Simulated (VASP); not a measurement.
# Sr2Rh (Fm-3m) in VASP: further runs, part 2 of 2

VASP 6.6.1. The steps go on from the part before.

**3. Single point, PBEsol**

This run uses another cell than the first one, of 31.15 Å³/atom.

File INCAR:

```
  PREC = Accurate
  ENCUT = 520
  EDIFF = 1E-7
  ISMEAR = 1
  SIGMA = 0.1
  LREAL = F
  LASPH = T
  NELM = 100
  ALGO = Normal
  ISIF = 2
  LWAVE = F
  LCHARG = F
  GGA = PS
  NBANDS = 24
```

File KPOINTS:

```
Automatic mesh
0
Gamma
  7 7 7
```

File POSCAR:

```
Sr2Rh
1.0
    0.0000000000      3.6016166540      3.6016166540
    3.6016166540      0.0000000000      3.6016166540
    3.6016166540      3.6016166540      0.0000000000
Sr Rh
2 1
Direct
    0.7500000000      0.7500000000      0.7500000000
    0.2500000000      0.2500000000      0.2500000000
    0.0000000000      0.0000000000      0.0000000000
```

Potentials or basis: VASP PAW PBE potentials, release 64 (Sr_sv, Rh_pv).

Started as:

```
cat potpaw_PBE.64/Sr_sv/POTCAR potpaw_PBE.64/Rh_pv/POTCAR > POTCAR
mpirun -np 1 vasp_std > vasp.out
```

OUTCAR:

```text
PREC = Accurate
   ENCUT = 520
   EDIFF = 1E-7
   ISMEAR = 1
   LREAL = F
   LASPH = T
   NELM = 100
   ISIF = 2
   GGA = PS

 ion  position               nearest neighbor table
   1  0.750  0.750  0.750-   3 3.12   3 3.12   3 3.12   3 3.12   2 3.60   2 3.60   2 3.60   2 3.60
                             2 3.60   2 3.60
   2  0.250  0.250  0.250-   3 3.12   3 3.12   3 3.12   3 3.12   1 3.60   1 3.60   1 3.60   1 3.60
                             1 3.60   1 3.60
   3  0.000  0.000  0.000-   1 3.12   1 3.12   1 3.12   1 3.12   2 3.12   2 3.12   2 3.12   2 3.12

  LATTYP: Found a face centered cubic cell.
 ALAT       =     7.2032333080

  Lattice vectors:

 A1 = (   0.0000000000,   3.6016166540,   3.6016166540)
 A2 = (   3.6016166540,   0.0000000000,   3.6016166540)
 A3 = (   3.6016166540,   3.6016166540,   0.0000000000)

Analysis of symmetry for initial positions (statically):
=====================================================================
 Subroutine PRICEL returns:
 Original cell was already a primitive cell.

 Routine SETGRP: Setting up the symmetry group for a
 face centered cubic supercell.

 Subroutine GETGRP returns: Found 48 space group operations
 (whereof 48 operations were pure point group operations)
 out of a pool of 48 trial point group operations.

The static configuration has the point symmetry O_h .

Analysis of symmetry for dynamics (positions and initial velocities):
=====================================================================
 Subroutine PRICEL returns:
 Original cell was already a primitive cell.

 Routine SETGRP: Setting up the symmetry group for a
 face centered cubic supercell.

 Subroutine GETGRP returns: Found 48 space group operations
 (whereof 48 operations were pure point group operations)
 out of a pool of 48 trial point group operations.

The dynamic configuration has the point symmetry O_h .
[... 111 lines left out ...]
   ISMEAR =     1;   SIGMA  =   0.10  broadening in eV -4-tet -1-fermi 0-gaus
   EFERMI_NEDOS =   21; number of points for ismear=-14 and -15
   IALGO  =     38    algorithm
   IMIX   =      4    mixing-type and parameters
     AMIX     =   0.40;   BMIX     =  1.00
     AMIX_MAG =   1.60;   BMIX_MAG =  1.00
  volume/ion in A,a.u.               =      31.15       210.18
  Fermi-wavevector in a.u.,A,eV,Ry     =   1.180112  2.230089 18.948360  1.392665
  Thomas-Fermi vector in A             =   2.316411
   LORBIT       =      0    0 simple, 1 ext, 2 COOP (PROOUT), +10 PAW based schemes
   GGA     = PS    functional components
   LHFCALC =     F    Hartree Fock is set to
   AEXX    =    0.0000 exact exchange contribution
   IVDW    =     0    specifies the selected vdW correction
   LEPSILON=     F    determine dielectric tensor
   LRPA    =     F    only Hartree local field effects (RPA)
 non-spin polarized calculation
 Methfessel and Paxton  Order N= 1 SIGMA  =   0.10
  energy-cutoff  :      520.00
  volume of cell :       93.44
 maximum number of plane-waves:      2565
 NGX is ok and might be reduce to    40
   NGX = 19   NGY = 19   NGZ = 19

 number of electron      35.0000003 magnetization

 Free energy of the ion-electron system (eV)
  ---------------------------------------------------
  ext. energy  EPLUGINS =         0.00000000
  ---------------------------------------------------
  free energy    TOTEN  =       -11.96538429 eV

  energy without entropy =      -11.95953423  energy(sigma->0) =      -11.96343427

 E-fermi :   3.2146     XC(G=0):  -9.2881

 val. band max:        3.2113488556   @ k =  -0.2857   0.1429   0.0000
 cond. band min:       3.2484618938   @ k =   0.4286   0.2857   0.1429
 fundamental gap:      0.0371130382
 Fermi energy:         3.2146396924

 k-point     1 :       0.0000    0.0000    0.0000
  band No.  band energies     occupation
      1     -41.7218      2.00000
      2     -41.7218      2.00000
      3     -41.7218      2.00000
      4     -31.9571      2.00000
      5     -31.8279      2.00000
      6     -14.2010      2.00000
[... 529 lines left out ...]
     23       6.4899      0.00000
     24       7.3357      0.00000

------------------------ aborting loop because EDIFF is reached ----------------------------------------

  FORCE on cell =-STRESS in cart. coord.  units (eV):
  Direction    XX          YY          ZZ          XY          YZ          ZX
  --------------------------------------------------------------------------------------
  -------------------------------------------------------------------------------------
  Total        0.0242388      0.0242388      0.0242388      0.0000000      0.0000000     -0.0000000
  in kB        0.4156235      0.4156235      0.4156235      0.0000000      0.0000000     -0.0000000
  external PRESSURE =       0.4156235 kB  Pullay stress =       0.0000000 kB

 VOLUME and BASIS-vectors are now :
 -----------------------------------------------------------------------------
  energy-cutoff  :      520.00
  volume of cell :       93.44
      direct lattice vectors                 reciprocal lattice vectors
     0.000000000  3.601616654  3.601616654    -0.138826546  0.138826546  0.138826546
     3.601616654  0.000000000  3.601616654     0.138826546 -0.138826546  0.138826546
     3.601616654  3.601616654  0.000000000     0.138826546  0.138826546 -0.138826546

 POSITION                                       TOTAL-FORCE (eV/Angst)
 -----------------------------------------------------------------------------------
      5.40242      5.40242      5.40242         0.000000      0.000000      0.000000
      1.80081      1.80081      1.80081        -0.000000     -0.000000     -0.000000
      0.00000      0.00000      0.00000        -0.000000     -0.000000     -0.000000
 -----------------------------------------------------------------------------------
    total drift:                               -0.000000      0.000000      0.000000

  FREE ENERGIE OF THE ION-ELECTRON SYSTEM (eV)
  ---------------------------------------------------
  free  energy   TOTEN  =       -11.9653842870 eV

  energy  without entropy=      -11.9595342296  energy(sigma->0) =      -11.96343427
```

OSZICAR:

```text
N       E                     dE             d eps       ncg     rms          rms(c)
DAV:   1     0.240671437760E+03    0.24067E+03   -0.18773E+04  1096   0.134E+03
DAV:   2     0.771717324015E+00   -0.23990E+03   -0.23140E+03  1128   0.347E+02
DAV:   3    -0.119375319333E+02   -0.12709E+02   -0.12535E+02  1632   0.638E+01
DAV:   4    -0.124443527497E+02   -0.50682E+00   -0.50556E+00  1256   0.104E+01
DAV:   5    -0.124608646987E+02   -0.16512E-01   -0.16510E-01  1448   0.152E+00    0.232E+01
DAV:   6    -0.122021244556E+02    0.25874E+00   -0.15792E+00  1216   0.539E+00    0.180E+01
DAV:   7    -0.122401125001E+02   -0.37988E-01   -0.30189E+00   984   0.967E+00    0.719E+00
DAV:   8    -0.119626686525E+02    0.27744E+00   -0.59232E-01  1184   0.387E+00    0.990E-01
DAV:   9    -0.119657631366E+02   -0.30945E-02   -0.77571E-02  1448   0.110E+00    0.449E-01
DAV:  10    -0.119654102849E+02    0.35285E-03   -0.20835E-03  1248   0.236E-01    0.212E-01
DAV:  11    -0.119653947615E+02    0.15523E-04   -0.18692E-04  1408   0.871E-02    0.427E-02
DAV:  12    -0.119653869243E+02    0.78373E-05   -0.11905E-04  1576   0.609E-02    0.165E-02
DAV:  13    -0.119653865323E+02    0.39195E-06   -0.34491E-05  1176   0.273E-02    0.140E-02
DAV:  14    -0.119653844630E+02    0.20693E-05   -0.60785E-06  1144   0.121E-02    0.153E-03
DAV:  15    -0.119653843384E+02    0.12465E-06   -0.24042E-07  1064   0.201E-03    0.695E-04
DAV:  16    -0.119653842870E+02    0.51338E-07   -0.12187E-08   656   0.699E-04
   1 F= -.11965384E+02 E0= -.11963434E+02  d E =-.585006E-02
```

It took 97 s on 1 thread of Intel Xeon 8259CL, shared host; peak memory 0.26 GiB.

What came out:

```yaml
Free_energy: -11.9654 eV
Pressure: 0.0 GPa
Band_gap_on_the_k_mesh: zero (an odd number of electrons rules out a gap without spin polarisation)
```

Caveat: the PAW data sets were made with another functional, which shifts forces and pressure a little.
